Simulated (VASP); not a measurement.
# SnCl2 (Pnma) in VASP: notebook

Runs on SnCl2. Level: PBEsol. Tasks: single point.

Everything below comes from runs of VASP 6.6.1. Logs are shortened: lines on timing, memory, paths and dates and some standing lists are left out, and cuts for length are marked.

## Step 1: The cell of the first run

The structure is orthorhombic, space group Pnma (No. 62). Conventional cell: a = 7.574 Å, b = 4.318 Å, c = 9.106 Å, α = 90.00°, β = 90.00°, γ = 90.00°. Within 3.5 Å of Sn (site symmetry m) lie 7 Cl at 2.68 to 3.18 Å. Cl (site symmetry m) has 3 Sn at 2.68 to 2.96 Å and 7 Cl at 3.42 to 3.56 Å within 3.6 Å. Within 3.6 Å of Cl (site symmetry m) lie 4 Sn at 2.77 to 3.18 Å and 7 Cl at 3.37 to 3.56 Å.

## Step 2: Single point, PBEsol (24.82 Å³/atom)

Contents of INCAR:

```
  ALGO = Normal
  EDIFF = 1E-6
  ENCUT = 520
  GGA = PS
  ISIF = 2
  ISMEAR = 0
  LASPH = T
  LCHARG = F
  LREAL = F
  LWAVE = F
  NBANDS = 68
  NELM = 80
  PREC = Accurate
  SIGMA = 0.02
```

Contents of KPOINTS:

```
k-points
0
Gamma
  4 6 4
```

Contents of POSCAR:

```
SnCl2
1.0
    7.5741938517      0.0000000000      0.0000000000
    0.0000000000      4.3177229363      0.0000000000
    0.0000000000      0.0000000000      9.1060156978
Sn Cl
4 8
Direct
    0.2333416707      0.2500000000      0.9201726706
    0.7666583293      0.7500000000      0.0798273294
    0.7333416707      0.2500000000      0.5798273294
    0.2666583293      0.7500000000      0.4201726706
    0.0191784859      0.2500000000      0.1546940516
    0.9808215141      0.7500000000      0.8453059484
    0.5191784859      0.2500000000      0.3453059484
    0.4808215141      0.7500000000      0.6546940516
    0.6420530029      0.2500000000      0.9205418459
    0.3579469971      0.7500000000      0.0794581541
    0.1420530029      0.2500000000      0.5794581541
    0.8579469971      0.7500000000      0.4205418459
```

Potentials or basis: VASP PAW PBE potentials, release 64 (Sn_d, Cl).

The run is started by

```console
$ cat potpaw_PBE.64/Sn_d/POTCAR potpaw_PBE.64/Cl/POTCAR > POTCAR
$ mpirun -np 1 vasp_std > vasp.out
```

OUTCAR:

```text
EDIFF = 1E-6
   ENCUT = 520
   GGA = PS
   ISIF = 2
   ISMEAR = 0
   LASPH = T
   LREAL = F
   NELM = 80
   PREC = Accurate

 ion  position               nearest neighbor table
   1  0.233  0.250  0.920-   5 2.68  10 2.77  10 2.77   6 2.96   6 2.96   9 3.10  11 3.18
   2  0.767  0.750  0.080-   6 2.68   9 2.77   9 2.77   5 2.96   5 2.96  10 3.10  12 3.18
   3  0.733  0.250  0.580-   7 2.68  12 2.77  12 2.77   8 2.96   8 2.96  11 3.10   9 3.18
   4  0.267  0.750  0.420-   8 2.68  11 2.77  11 2.77   7 2.96   7 2.96  12 3.10  10 3.18
   5  0.019  0.250  0.155-   1 2.68   2 2.96   2 2.96
   6  0.981  0.750  0.845-   2 2.68   1 2.96   1 2.96
   7  0.519  0.250  0.345-   3 2.68   4 2.96   4 2.96
   8  0.481  0.750  0.655-   4 2.68   3 2.96   3 2.96
   9  0.642  0.250  0.921-   2 2.77   2 2.77   1 3.10   3 3.18
  10  0.358  0.750  0.079-   1 2.77   1 2.77   2 3.10   4 3.18
  11  0.142  0.250  0.579-   4 2.77   4 2.77   3 3.10   1 3.18
  12  0.858  0.750  0.421-   3 2.77   3 2.77   4 3.10   2 3.18

  LATTYP: Found a simple orthorhombic cell.
 ALAT       =     4.3177229363
 B/A-ratio  =     1.7542102547
 C/A-ratio  =     2.1089856464

  Lattice vectors:

 A1 = (   0.0000000000,  -4.3177229363,   0.0000000000)
 A2 = (   7.5741938517,   0.0000000000,   0.0000000000)
 A3 = (   0.0000000000,   0.0000000000,   9.1060156978)

Analysis of symmetry for initial positions (statically):
=====================================================================
 Subroutine PRICEL returns:
 Original cell was already a primitive cell.

 Routine SETGRP: Setting up the symmetry group for a
 simple orthorhombic supercell.

 Subroutine GETGRP returns: Found  8 space group operations
 (whereof  2 operations were pure point group operations)
 out of a pool of  8 trial point group operations.

The static configuration has the point symmetry S_2 .
 The point group associated with its full space group is D_2h.

Analysis of symmetry for dynamics (positions and initial velocities):
=====================================================================
 Subroutine PRICEL returns:
 Original cell was already a primitive cell.

 Routine SETGRP: Setting up the symmetry group for a
 simple orthorhombic supercell.

 Subroutine GETGRP returns: Found  8 space group operations
 (whereof  2 operations were pure point group operations)
 out of a pool of  8 trial point group operations.

The dynamic configuration has the point symmetry S_2 .
 The point group associated with its full space group is D_2h.

 Subroutine INISYM returns: Found  8 space group operations
 (whereof  2 operations are pure point group operations),
 and found     1 'primitive' translations

----------------------------------------------------------------------------------------

                                     Primitive cell

  volume of cell :     297.7965

  direct lattice vectors                    reciprocal lattice vectors
     7.574193852  0.000000000  0.000000000     0.132027252  0.000000000  0.000000000
     0.000000000  4.317722936  0.000000000     0.000000000  0.231603559  0.000000000
     0.000000000  0.000000000  9.106015698     0.000000000  0.000000000  0.109817513

  length of vectors
     7.574193852  4.317722936  9.106015698     0.132027252  0.231603559  0.109817513

  position of ions in fractional coordinates (direct lattice)
     0.233341671  0.250000000  0.920172671
     0.766658329  0.750000000  0.079827329
     0.733341671  0.250000000  0.579827329
     0.266658329  0.750000000  0.420172671
     0.019178486  0.250000000  0.154694052
     0.980821514  0.750000000  0.845305948
     0.519178486  0.250000000  0.345305948
     0.480821514  0.750000000  0.654694052
     0.642053003  0.250000000  0.920541846
     0.357946997  0.750000000  0.079458154
     0.142053003  0.250000000  0.579458154
     0.857946997  0.750000000  0.420541846

  ion indices of the primitive-cell ions
   primitive index   ion index
                 1           1
                 2           2
                 3           3
                 4           4
                 5           5
                 6           6
                 7           7
                 8           8
                 9           9
                10          10
                11          11
                12          12

----------------------------------------------------------------------------------------

 KPOINTS: k-points

Automatic generation of k-mesh.
 Grid dimensions read from file:
 generate k-points for:    4    6    4

 Generating k-lattice:

  Cartesian coordinates                     Fractional coordinates (reciprocal lattice)
     0.033006813  0.000000000  0.000000000     0.250000000  0.000000000  0.000000000
     0.000000000  0.038600593  0.000000000     0.000000000  0.166666667  0.000000000
     0.000000000  0.000000000  0.027454378     0.000000000  0.000000000  0.250000000

  Length of vectors
     0.033006813  0.038600593  0.027454378

  Shift w.r.t. Gamma in fractional coordinates (k-lattice)
     0.000000000  0.000000000  0.000000000

 Subroutine IBZKPT returns following result:
 ===========================================

 Found     36 irreducible k-points:

 Following reciprocal coordinates:
            Coordinates               Weight
  0.000000  0.000000  0.000000      1.000000
  0.250000  0.000000  0.000000      2.000000
  0.500000  0.000000  0.000000      1.000000
  0.000000  0.166667  0.000000      2.000000
  0.250000  0.166667  0.000000      4.000000
  0.500000  0.166667  0.000000      2.000000
[... 16 lines left out ...]
  0.250000  0.500000  0.250000      4.000000
  0.500000  0.500000  0.250000      2.000000
 [... further k-points ...]
   k-points           NKPTS =     36   k-points in BZ     NKDIM =     36   number of bands    NBANDS=     68
   number of dos      NEDOS =    301   number of ions     NIONS =     12
   total plane-waves  NPLWV = 125440
   dimension x,y,z NGX =    56 NGY =   32 NGZ =   70
   dimension x,y,z NGXF=   112 NGYF=   64 NGZF=  140
   ions per type =               4   8
   NGX,Y,Z   is equivalent  to a cutoff of  12.29, 12.32, 12.78 a.u.
   NGXF,Y,Z  is equivalent  to a cutoff of  24.58, 24.64, 25.56 a.u.
 SYSTEM =  unknown system
   PREC   = accura    normal or accurate (medium, high low for compatibility)
   ISTART =      0    job   : 0-new  1-cont  2-samecut
   ICHARG =      2    charge: 1-file 2-atom 10-const
   ISPIN  =      1    spin polarized calculation?
   LNONCOLLINEAR =      F non collinear calculations
   LSORBIT =      F    spin-orbit coupling
   LASPH  =      T    aspherical Exc in radial PAW
   ENCUT  =  520.0 eV  38.22 Ry    6.18 a.u.  14.08  8.03 16.93*2*pi/ulx,y,z
   NELM   =     80;   NELMIN=  2; NELMDL= -5     # of ELM steps
   EDIFF  = 0.1E-05   stopping-criterion for ELM
   LREAL  =      F    real-space projection
   EDIFFG = 0.1E-04   stopping-criterion for IOM
   NSW    =      0    number of steps for IOM
   IBRION =     -1    ionic relax: 0-MD 1-quasi-New 2-CG
   NFREE  =      0    steps in history (QN), initial steepest desc. (CG)
   ISIF   =      2    stress and relaxation
   ISYM   =      2    0-nonsym 1-usesym 2-fastsym
   POTIM  = 0.5000    time-step for ionic-motion
   TEBEG  =    0.0;   TEEND  =   0.0 temperature during run
   PSTRESS=    0.0 pullay stress
   NELECT =     112.0000    total number of electrons
   NUPDOWN=      -1.0000    fix difference up-down
   EMIN   =  10.00;   EMAX   =-10.00  energy-range for DOS
   EFERMI =   0.00;   METHOD = LEGACY
   ISMEAR =     0;   SIGMA  =   0.02  broadening in eV -4-tet -1-fermi 0-gaus
   EFERMI_NEDOS =   21; number of points for ismear=-14 and -15
   IALGO  =     38    algorithm
   IMIX   =      4    mixing-type and parameters
     AMIX     =   0.40;   BMIX     =  1.00
     AMIX_MAG =   1.60;   BMIX_MAG =  1.00
  volume/ion in A,a.u.               =      24.82       167.47
  Fermi-wavevector in a.u.,A,eV,Ry     =   1.181701  2.233091 18.999414  1.396418
  Thomas-Fermi vector in A             =   2.317970
   LORBIT       =      0    0 simple, 1 ext, 2 COOP (PROOUT), +10 PAW based schemes
   GGA     = PS    functional components
   LHFCALC =     F    Hartree Fock is set to
   AEXX    =    0.0000 exact exchange contribution
   IVDW    =     0    specifies the selected vdW correction
   LEPSILON=     F    determine dielectric tensor
   LRPA    =     F    only Hartree local field effects (RPA)
 non-spin polarized calculation
 Gauss-broadening in eV      SIGMA  =   0.02
  energy-cutoff  :      520.00
  volume of cell :      297.80
 maximum number of plane-waves:      8076
   NGX = 29   NGY = 17   NGZ = 33

 number of electron     112.0000032 magnetization

 Free energy of the ion-electron system (eV)
  ---------------------------------------------------
  ext. energy  EPLUGINS =         0.00000000
  ---------------------------------------------------
  free energy    TOTEN  =       -44.84782657 eV

  energy without entropy =      -44.84782657  energy(sigma->0) =      -44.84782657

 E-fermi :   3.4523     XC(G=0):  -9.4804

 val. band max:        3.3607669515   @ k =   0.0000   0.3333   0.0000
 cond. band min:       6.3240377956   @ k =   0.5000   0.0000   0.5000
 fundamental gap:      2.9632708441
 Fermi energy:         3.4522623512

 k-point     1 :       0.0000    0.0000    0.0000
  band No.  band energies     occupation
      1     -16.9961      2.00000
      2     -16.9951      2.00000
      3     -16.9906      2.00000
      4     -16.9904      2.00000
      5     -16.9895      2.00000
      6     -16.9893      2.00000
[... 60 lines left out ...]
     67       8.5694      0.00000
     68       8.8211      0.00000
[... 1631 lines left out ...]
     67       8.7862      0.00000
     68       8.7862      0.00000

 [... further k-points ...]

------------------------ aborting loop because EDIFF is reached ----------------------------------------

  FORCE on cell =-STRESS in cart. coord.  units (eV):
  Direction    XX          YY          ZZ          XY          YZ          ZX
  --------------------------------------------------------------------------------------
  -------------------------------------------------------------------------------------
  Total        1.0708520      1.0390132      0.9437437      0.0000000      0.0000000      0.0000000
  in kB        5.7612996      5.5900032      5.0774434      0.0000000      0.0000000      0.0000000
  external PRESSURE =       5.4762487 kB  Pullay stress =       0.0000000 kB

 VOLUME and BASIS-vectors are now :
 -----------------------------------------------------------------------------
  energy-cutoff  :      520.00
  volume of cell :      297.80
      direct lattice vectors                 reciprocal lattice vectors
     7.574193852  0.000000000  0.000000000     0.132027252  0.000000000  0.000000000
     0.000000000  4.317722936  0.000000000     0.000000000  0.231603559  0.000000000
     0.000000000  0.000000000  9.106015698     0.000000000  0.000000000  0.109817513

 POSITION                                       TOTAL-FORCE (eV/Angst)
 -----------------------------------------------------------------------------------
      1.76738      1.07943      8.37911        -0.007784      0.000000     -0.009433
      5.80682      3.23829      0.72691         0.007784      0.000000      0.009433
      5.55447      1.07943      5.27992        -0.007784     -0.000000      0.009433
      2.01972      3.23829      3.82610         0.007784      0.000000     -0.009433
      0.14526      1.07943      1.40865         0.001774     -0.000000      0.002470
      7.42893      3.23829      7.69737        -0.001774      0.000000     -0.002470
      3.93236      1.07943      3.14436         0.001774      0.000000     -0.002470
      3.64184      3.23829      5.96165        -0.001774      0.000000      0.002470
      4.86303      1.07943      8.38247        -0.000252     -0.000000     -0.007070
      2.71116      3.23829      0.72355         0.000252      0.000000      0.007070
      1.07594      1.07943      5.27656        -0.000252      0.000000      0.007070
      6.49826      3.23829      3.82946         0.000252      0.000000     -0.007070
 -----------------------------------------------------------------------------------
    total drift:                                0.000000     -0.000000      0.000000

  FREE ENERGIE OF THE ION-ELECTRON SYSTEM (eV)
  ---------------------------------------------------
  free  energy   TOTEN  =       -44.8478265697 eV

  energy  without entropy=      -44.8478265697  energy(sigma->0) =      -44.84782657
```

It took 14 min on 1 thread of Intel Xeon 8481C, shared host; peak memory 0.66 GiB.

Results:

- Free energy: -44.8478 eV
- Pressure: 0.5 GPa
- Largest force: 0.012 eV/Å
- Band gap on the k mesh: 2.96 eV (least direct gap 3.24 eV)

Forces on the atoms (eV/Å):
```
Sn  -0.008  0.000 -0.009
Sn   0.008  0.000  0.009
Sn  -0.008  0.000  0.009
Sn   0.008  0.000 -0.009
Cl   0.002  0.000  0.002
Cl  -0.002  0.000 -0.002
Cl   0.002  0.000 -0.002
Cl  -0.002  0.000  0.002
Cl   0.000  0.000 -0.007
Cl   0.000  0.000  0.007
Cl   0.000  0.000  0.007
Cl   0.000  0.000 -0.007
```

Levels at points of the mesh, in eV from the valence-band top:
```tsv
k point	band 54	band 55	band 56	band 57	band 58	band 59
(0.00, 0.00, 0.00)	-0.49	-0.27	-0.16	3.31	3.35	3.52
(0.50, 0.00, 0.00)	-0.50	-0.20	-0.20	3.06	3.06	3.39
(0.00, 0.50, 0.00)	-0.56	-0.05	-0.05	3.92	3.92	3.98
(0.50, 0.50, 0.00)	-0.53	-0.53	-0.53	3.78	3.78	3.78
(0.00, 0.00, 0.50)	-0.74	-0.35	-0.35	3.23	3.23	3.61
(0.50, 0.00, 0.50)	-0.34	-0.34	-0.34	2.96	2.96	3.26
(0.00, 0.50, 0.50)	-0.30	-0.29	-0.29	3.69	3.69	3.85
(0.50, 0.50, 0.50)	-0.56	-0.56	-0.56	3.75	3.75	3.75
```

Caveat: the PAW data sets were made with another functional, which shifts forces and pressure a little; spin-orbit coupling is left out, which moves the levels of the heavy elements. A k mesh can miss the band edges.

## Step 3: Single point, PBEsol (26.35 Å³/atom)

This run uses another cell than the first one, of 26.35 Å³/atom.

Contents of INCAR:

```
SYSTEM = SnCl2
ALGO = Normal
EDIFF = 1E-6
ENCUT = 520
GGA = PS
ISIF = 2
ISMEAR = 0
LASPH = .True.
LCHARG = .False.
LREAL = .False.
LWAVE = .False.
NBANDS = 68
NELM = 100
PREC = Accurate
SIGMA = 0.02
```

Contents of KPOINTS:

```
k-points
0
Gamma
  4 6 4
  0 0 0
```

Contents of POSCAR:

```
SnCl2
1.0
    7.7536447636      0.0000000000      0.0000000000
    0.0000000000      4.3155120836      0.0000000000
    0.0000000000      0.0000000000      9.4503269768
Sn Cl
4 8
Direct
    0.2310400064      0.2500000000      0.9319099699
    0.7689599936      0.7500000000      0.0680900301
    0.7310400064      0.2500000000      0.5680900301
    0.2689599936      0.7500000000      0.4319099699
    0.0150245747      0.2500000000      0.1483055394
    0.9849754253      0.7500000000      0.8516944606
    0.5150245747      0.2500000000      0.3516944606
    0.4849754253      0.7500000000      0.6483055394
    0.6430934575      0.2500000000      0.9169101865
    0.3569065425      0.7500000000      0.0830898135
    0.1430934575      0.2500000000      0.5830898135
    0.8569065425      0.7500000000      0.4169101865
```

Potentials or basis: VASP PAW PBE potentials, release 64 (Sn_d, Cl).

The run is started by

```console
$ cat potpaw_PBE.64/Sn_d/POTCAR potpaw_PBE.64/Cl/POTCAR > POTCAR
$ mpirun -np 1 vasp_std > vasp.out
```

It took 21 min on 1 thread of Oxide Virtual Turin-like, shared host; peak memory 0.65 GiB.

Results (log left out):

```yaml
Free_energy: -44.8512 eV
Pressure: -0.5 GPa
Largest_force: 0.010 eV/Å
Band_gap_on_the_k_mesh: 2.95 eV (least direct gap 3.16 eV)
```

Forces in eV/Å, atoms in the order of the input:
```
Sn   0.003  0.000 -0.007
Sn  -0.003  0.000  0.007
Sn   0.003  0.000  0.007
Sn  -0.003  0.000 -0.007
Cl  -0.001  0.000  0.010
Cl   0.001  0.000 -0.010
Cl  -0.001  0.000 -0.010
Cl   0.001  0.000  0.010
Cl   0.001  0.000 -0.005
Cl  -0.001  0.000  0.005
Cl   0.001  0.000  0.005
Cl  -0.001  0.000 -0.005
```

Stress tensor (GPa, compression positive):
```
-0.41  0.00  0.00
 0.00 -0.51  0.00
 0.00  0.00 -0.44
```

Levels at points of the mesh, in eV from the valence-band top:
```csv
k point,band 54,band 55,band 56,band 57,band 58,band 59
"(0.00, 0.00, 0.00)",-0.40,-0.20,-0.18,3.23,3.35,3.52
"(0.50, 0.00, 0.00)",-0.47,-0.13,-0.13,3.05,3.05,3.48
"(0.00, 0.50, 0.00)",-0.44,-0.07,-0.07,4.07,4.07,4.12
"(0.50, 0.50, 0.00)",-0.48,-0.48,-0.48,3.82,3.82,3.82
"(0.00, 0.00, 0.50)",-0.74,-0.28,-0.28,3.20,3.20,3.69
"(0.50, 0.00, 0.50)",-0.35,-0.24,-0.24,2.95,2.95,3.38
"(0.00, 0.50, 0.50)",-0.31,-0.21,-0.21,3.81,3.81,4.01
"(0.50, 0.50, 0.50)",-0.50,-0.50,-0.50,3.80,3.80,3.80
```

Caveat: the PAW data sets were made with another functional, which shifts forces and pressure a little; spin-orbit coupling is left out, which moves the levels of the heavy elements. A k mesh can miss the band edges.
